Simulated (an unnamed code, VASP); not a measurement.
# Cross-check of MoS2 between VASP and the unnamed code, part 2 of 2

One calculation is typed for both programs; each brings its own data sets. How far apart do they land? Of the first pair: The structure shown is the start of the unnamed-code relaxation below; VASP solves that cell, so the two are compared at the walk's first step.

VASP 6.6.1 and the unnamed code.

So far: The structure; the unnamed code: relaxation, PBE with D3(BJ); VASP: single point, PBE with D3(BJ), start cell, pair 1.

## (3) VASP: single point, PBE with D3(BJ), start cell, pair 1 (continued)

Level of this step: PBE with D3(BJ), no spin polarisation; plane waves and PAW (S, Mo_sv) (VASP).

Numbers of over 12 decimals in the logs are rounded to 6 here.

From OUTCAR (step 3):

```text
ion  position               nearest neighbor table
   1  0.333  0.667  0.612-   6 2.45   6 2.45   6 2.45
   2  0.667  0.333  0.112-   5 2.45   5 2.45   5 2.45
   3  0.333  0.667  0.888-   6 2.45   6 2.45   6 2.45
   4  0.667  0.333  0.388-   5 2.45   5 2.45   5 2.45
   5  0.333  0.667  0.250-   2 2.45   2 2.45   2 2.45   4 2.45   4 2.45   4 2.45
   6  0.667  0.333  0.750-   3 2.45   3 2.45   3 2.45   1 2.45   1 2.45   1 2.45

  LATTYP: Found a hexagonal cell.
 ALAT       =     3.1831660000
 C/A-ratio  =     3.6806302279

 Subroutine GETGRP returns: Found 24 space group operations
 (whereof 12 operations were pure point group operations)

The static configuration has the point symmetry D_3d.
 The point group associated with its full space group is D_6h.

 Found     57 irreducible k-points:

   k-points           NKPTS =     57   k-points in BZ     NKDIM =     57   number of bands    NBANDS=     32

   dimension x,y,z NGX =    24 NGY =   24 NGZ =   80
   dimension x,y,z NGXF=    48 NGYF=   48 NGZF=  160

   ENCUT  =  400.0 eV  29.40 Ry    5.42 a.u.   5.19  5.19 19.11*2*pi/ulx,y,z

   NELECT =      52.0000    total number of electrons

 k-points in reciprocal lattice and weights: Automatic mesh
   0.00000000  0.00000000  0.00000000       0.002
   0.08333333  0.00000000  0.00000000       0.010
   0.16666667 -0.00000000  0.00000000       0.010
   0.25000000 -0.00000000  0.00000000       0.010
   0.33333333 -0.00000000  0.00000000       0.010
   0.41666667 -0.00000000  0.00000000       0.010
   0.50000000 -0.00000000  0.00000000       0.005
   0.08333333  0.08333333  0.00000000       0.010
   0.16666667  0.08333333  0.00000000       0.021
[...]
0.33333333  0.25000000  0.50000000       0.021
   0.33333333  0.33333333  0.50000000       0.003

 average (electrostatic) potential at core
       1 -83.9083       2 -83.9083       3 -83.9083       4 -83.9083       5 -74.2401
       6 -74.2401

 E-fermi :   8.4165

 k-point     1 :       0.0000    0.0000    0.0000
  band No.  band energies     occupation
    ...
     22       6.1967      2.00000
     23       6.1968      2.00000
     24       6.7771      2.00000
     25       7.4585      2.00000
     26       8.1454      2.00000
     27       9.9720      0.00000
     28       9.9720      0.00000
     29      10.0373      0.00000
     30      10.0374      0.00000
     31      10.1199      0.00000
    ...

 k-point     2 :       0.0833    0.0000    0.0000
  band No.  band energies     occupation
    ...
     22       6.0388      2.00000
     23       6.2075      2.00000
     24       6.8044      2.00000
     25       7.4132      2.00000
     26       7.8492      2.00000
     27       9.8479      0.00000
     28       9.9519      0.00000
     29       9.9771      0.00000
     30      10.0329      0.00000
     31      10.0885      0.00000
    ...

 k-point     3 :       0.1667   -0.0000    0.0000
  band No.  band energies     occupation
    ...
     22       5.6659      2.00000
     23       6.0821      2.00000
     24       6.8170      2.00000
     25       7.0382      2.00000
     26       7.1684      2.00000
     27       9.4299      0.00000
     28       9.5897      0.00000
     29       9.8450      0.00000
     30      10.0633      0.00000
     31      10.0756      0.00000
    ...

 Edisp (eV)   -2.65684

  Total      -4.42958    -4.42958    -6.13800     0.00000     0.00000     0.00000
  in kB     -69.03067   -69.03069   -95.65485     0.00000     0.00000     0.00000
  external pressure =      -77.91 kB  Pullay stress =        0.00 kB

  energy-cutoff  :      400.00
  volume of cell :      102.81
      direct lattice vectors                 reciprocal lattice vectors
     3.183166000  0.000000000  0.000000000     0.314152639  0.181376086  0.000000000
    -1.591583000  2.756703000  0.000000000     0.000000000  0.362752172  0.000000000
     0.000000000  0.000000000 11.716057000     0.000000000  0.000000000  0.085352948

 POSITION                                       TOTAL-FORCE (eV/Angst)
 -----------------------------------------------------------------------------------
     -0.00000      1.83780      7.16531        -0.000000     -0.000000      1.362320
      1.59158      0.91890      1.30728        -0.000000      0.000000      1.362320
     -0.00000      1.83780     10.40877         0.000000     -0.000000     -1.362320
      1.59158      0.91890      4.55074        -0.000000     -0.000000     -1.362320
     -0.00000      1.83780      2.92901         0.000000      0.000000     -0.000000
      1.59158      0.91890      8.78704        -0.000000     -0.000000     -0.000000
 -----------------------------------------------------------------------------------
    total drift:                               -0.000000      0.000000      0.000000

  FREE ENERGIE OF THE ION-ELECTRON SYSTEM (eV)
  ---------------------------------------------------
  free  energy   TOTEN  =       -45.9196232765 eV

  energy  without entropy=      -45.9196232765  energy(sigma->0) =      -45.91962328

 total charge
# of ion       s       p       d       tot
------------------------------------------
    1        1.369   2.308   0.000   3.677
    2        1.369   2.308   0.000   3.677
    3        1.369   2.308   0.000   3.677
    4        1.369   2.308   0.000   3.677
    5        2.277   6.199   3.873  12.348
    6        2.277   6.199   3.873  12.348
--------------------------------------------------
tot         10.029  21.632   7.745  39.406

[... 3 further parts left out ...]
```

The run ends at a pressure of -7.79 GPa, with forces up to 1.4 eV/Å.

## (4) Differences

Known differences besides the potentials themselves: the cutoff is 420 eV in the unnamed code and 400 eV in VASP. Total energies have different zeros and are not compared.

Forces (eV/Å; atoms numbered as in POSCAR):

| atom | unnamed code x, y, z | VASP x, y, z |
| --- | --- | --- |
| S1 | 0.000, 0.000, 1.355 | 0.000, 0.000, 1.362 |
| S2 | 0.000, 0.000, 1.355 | 0.000, 0.000, 1.362 |
| S3 | 0.000, 0.000, -1.355 | 0.000, 0.000, -1.362 |
| S4 | 0.000, 0.000, -1.355 | 0.000, 0.000, -1.362 |
| Mo5 | 0.000, 0.000, 0.000 | 0.000, 0.000, 0.000 |
| Mo6 | 0.000, 0.000, 0.000 | 0.000, 0.000, 0.000 |

The forces differ by 3.5 meV/Å r.m.s., which is 0.5 % of the r.m.s. force of 0.642 eV/Å (both taken over all components).

## (5) the unnamed code: relaxation, PBE with D3(BJ)

This run makes the geometry at which the two programs are then compared.

The structure compared here is the end of the unnamed-code relaxation.

This is the run of step 2 again, met here at its other cell.

## (6) VASP: single point, PBE with D3(BJ), cell relaxed in part, pair 2

The same cell, functional, mesh and smearing now go to VASP, with its own data sets.

Input file INCAR:

```
SYSTEM = MoS2
PREC = Accurate
ENCUT = 500
EDIFF = 1E-06
NELM = 120
ISMEAR = 0
SIGMA = 0.02
LREAL = .FALSE.
ALGO = Normal
GGA = PE
IVDW = 12
NBANDS = 32
LASPH = .TRUE.
LORBIT = 11
LWAVE = .FALSE.
LCHARG = .FALSE.
ISIF = 2
GGA_COMPAT = .FALSE.
EFERMI = MIDGAP
KPAR = 2
```

Input file POSCAR:

```
MoS2
1.0
    3.1447060422      0.0000000000      0.0000000000
   -1.5723530211      2.7233953200      0.0000000000
    0.0000000000      0.0000000000     12.0043891741
S Mo
4 2
Direct
    0.3333333333      0.6666666667      0.6195319735
    0.6666666667      0.3333333333      0.1195319735
    0.3333333333      0.6666666667      0.8804680265
    0.6666666667      0.3333333333      0.3804680265
    0.3333333333      0.6666666667      0.2500000000
    0.6666666667      0.3333333333      0.7500000000
```

Input file KPOINTS:

```
Automatic mesh
0
Gamma
12 12 4
0 0 0
```

The projector-augmented-wave data sets are S and Mo_sv (PBE family, release 64).

Started as:

```bash
$ mpirun -np 2 vasp_std
```

Log:

```text
[... set-up lines as in an earlier step ...]
 entering main loop
       N       E                     dE             d eps       ncg     rms          rms(c)
DAV:   1     0.438718757647E+03    0.43872E+03   -0.29272E+04  4064   0.151E+03
DAV:   2    -0.227764010398E+02   -0.46150E+03   -0.44902E+03  4464   0.388E+02
DAV:   3    -0.459159600306E+02   -0.23140E+02   -0.22930E+02  4744   0.769E+01
DAV:   4    -0.463669108377E+02   -0.45095E+00   -0.45007E+00  4456   0.108E+01
[...]
DAV:  13    -0.435156165796E+02   -0.37409E-05   -0.14369E-04  4928   0.627E-02    0.120E-02
DAV:  14    -0.435156186288E+02   -0.20493E-05   -0.10779E-05  4008   0.187E-02    0.164E-02
DAV:  15    -0.435156190182E+02   -0.38932E-06   -0.18903E-06  3712   0.830E-03
   1 F= -.46168333E+02 E0= -.46168333E+02  d E =-.593176-160
```

OUTCAR, selected parts (step 6):

```text
 Edisp (eV)   -2.65271

  Total       0.24044     0.24044     0.19681     0.00000    -0.00000     0.00000
  in kB       3.74705     3.74705     3.06714     0.00000    -0.00000     0.00000
  external pressure =        3.52 kB  Pullay stress =        0.00 kB

 POSITION                                       TOTAL-FORCE (eV/Angst)
 -----------------------------------------------------------------------------------
     -0.00000      1.81560      7.43710        -0.000000      0.000000      0.014232
      1.57235      0.90780      1.43491         0.000000      0.000000      0.014232
     -0.00000      1.81560     10.56948        -0.000000     -0.000000     -0.014232
      1.57235      0.90780      4.56729         0.000000      0.000000     -0.014232
     -0.00000      1.81560      3.00110         0.000000      0.000000     -0.000000
      1.57235      0.90780      9.00329         0.000000     -0.000000     -0.000000
 -----------------------------------------------------------------------------------
    total drift:                               -0.000000      0.000000     -0.000000

  FREE ENERGIE OF THE ION-ELECTRON SYSTEM (eV)
  ---------------------------------------------------
  free  energy   TOTEN  =       -46.1683329679 eV

  energy  without entropy=      -46.1683329679  energy(sigma->0) =      -46.16833297

[... 1 part as in an earlier step ...]

[... 2 further parts left out ...]
[key lines of the parts left out:]
E-fermi :   8.4850
```

The run ends at a pressure of 0.35 GPa, with forces up to 0.014 eV/Å.

## (7) Comparison

What differs besides the data sets and the points named for the pairs above, as far as they apply: the cutoff is 420 eV in the unnamed code and 500 eV in VASP; the unnamed code's pressure holds a Pulay correction, VASP's none. Total energies have different zeros and are not compared.

Compared:

| quantity | unnamed code | VASP | difference |
| --- | --- | --- | --- |
| pressure (GPa) | 0.51 | 0.35 | +0.16 |
| gap on the k mesh (eV) | 0.743 | 0.759 | -0.016 |

The largest component of a force difference here is 14 meV/Å. A gap on the mesh is an upper bound, since the band edges may lie between its points.

## (8) Results

```json
{"r.m.s. force difference (single point, PBE with D3(BJ), start cell, pair 1)": "0.55 % of the r.m.s. force", "difference in gap on the k mesh (single point, PBE with D3(BJ), cell relaxed in part, pair 2)": "-0.016 eV", "r.m.s. force difference (single point, PBE with D3(BJ), cell relaxed in part, pair 2)": "6.8 meV/Å"}
```

What this shows: The r.m.s. force difference is 6.8 meV/Å (single point, PBE with D3(BJ), cell relaxed in part, pair 2), within the 12 meV/Å picked in this series as the mark of a large difference. Such differences can come from data sets, numerical settings and the points named under the comparisons, not from the functional's error against experiment.

[Lines on the potential files, build, host, timing and source positions are cut from VASP's logs without a mark.]

[Logs are printed without paths, hosts, clocks, repeated set-up lines and the standing remarks that a program may print on its own settings, such as how far it seeks lower states.]

[Hosts, paths, dates, database ids (printed as entryN), source tags and the programs' standing remarks are cut or masked in the printed files.]

[VASP runs that did not converge can be left out without a line of their own.]
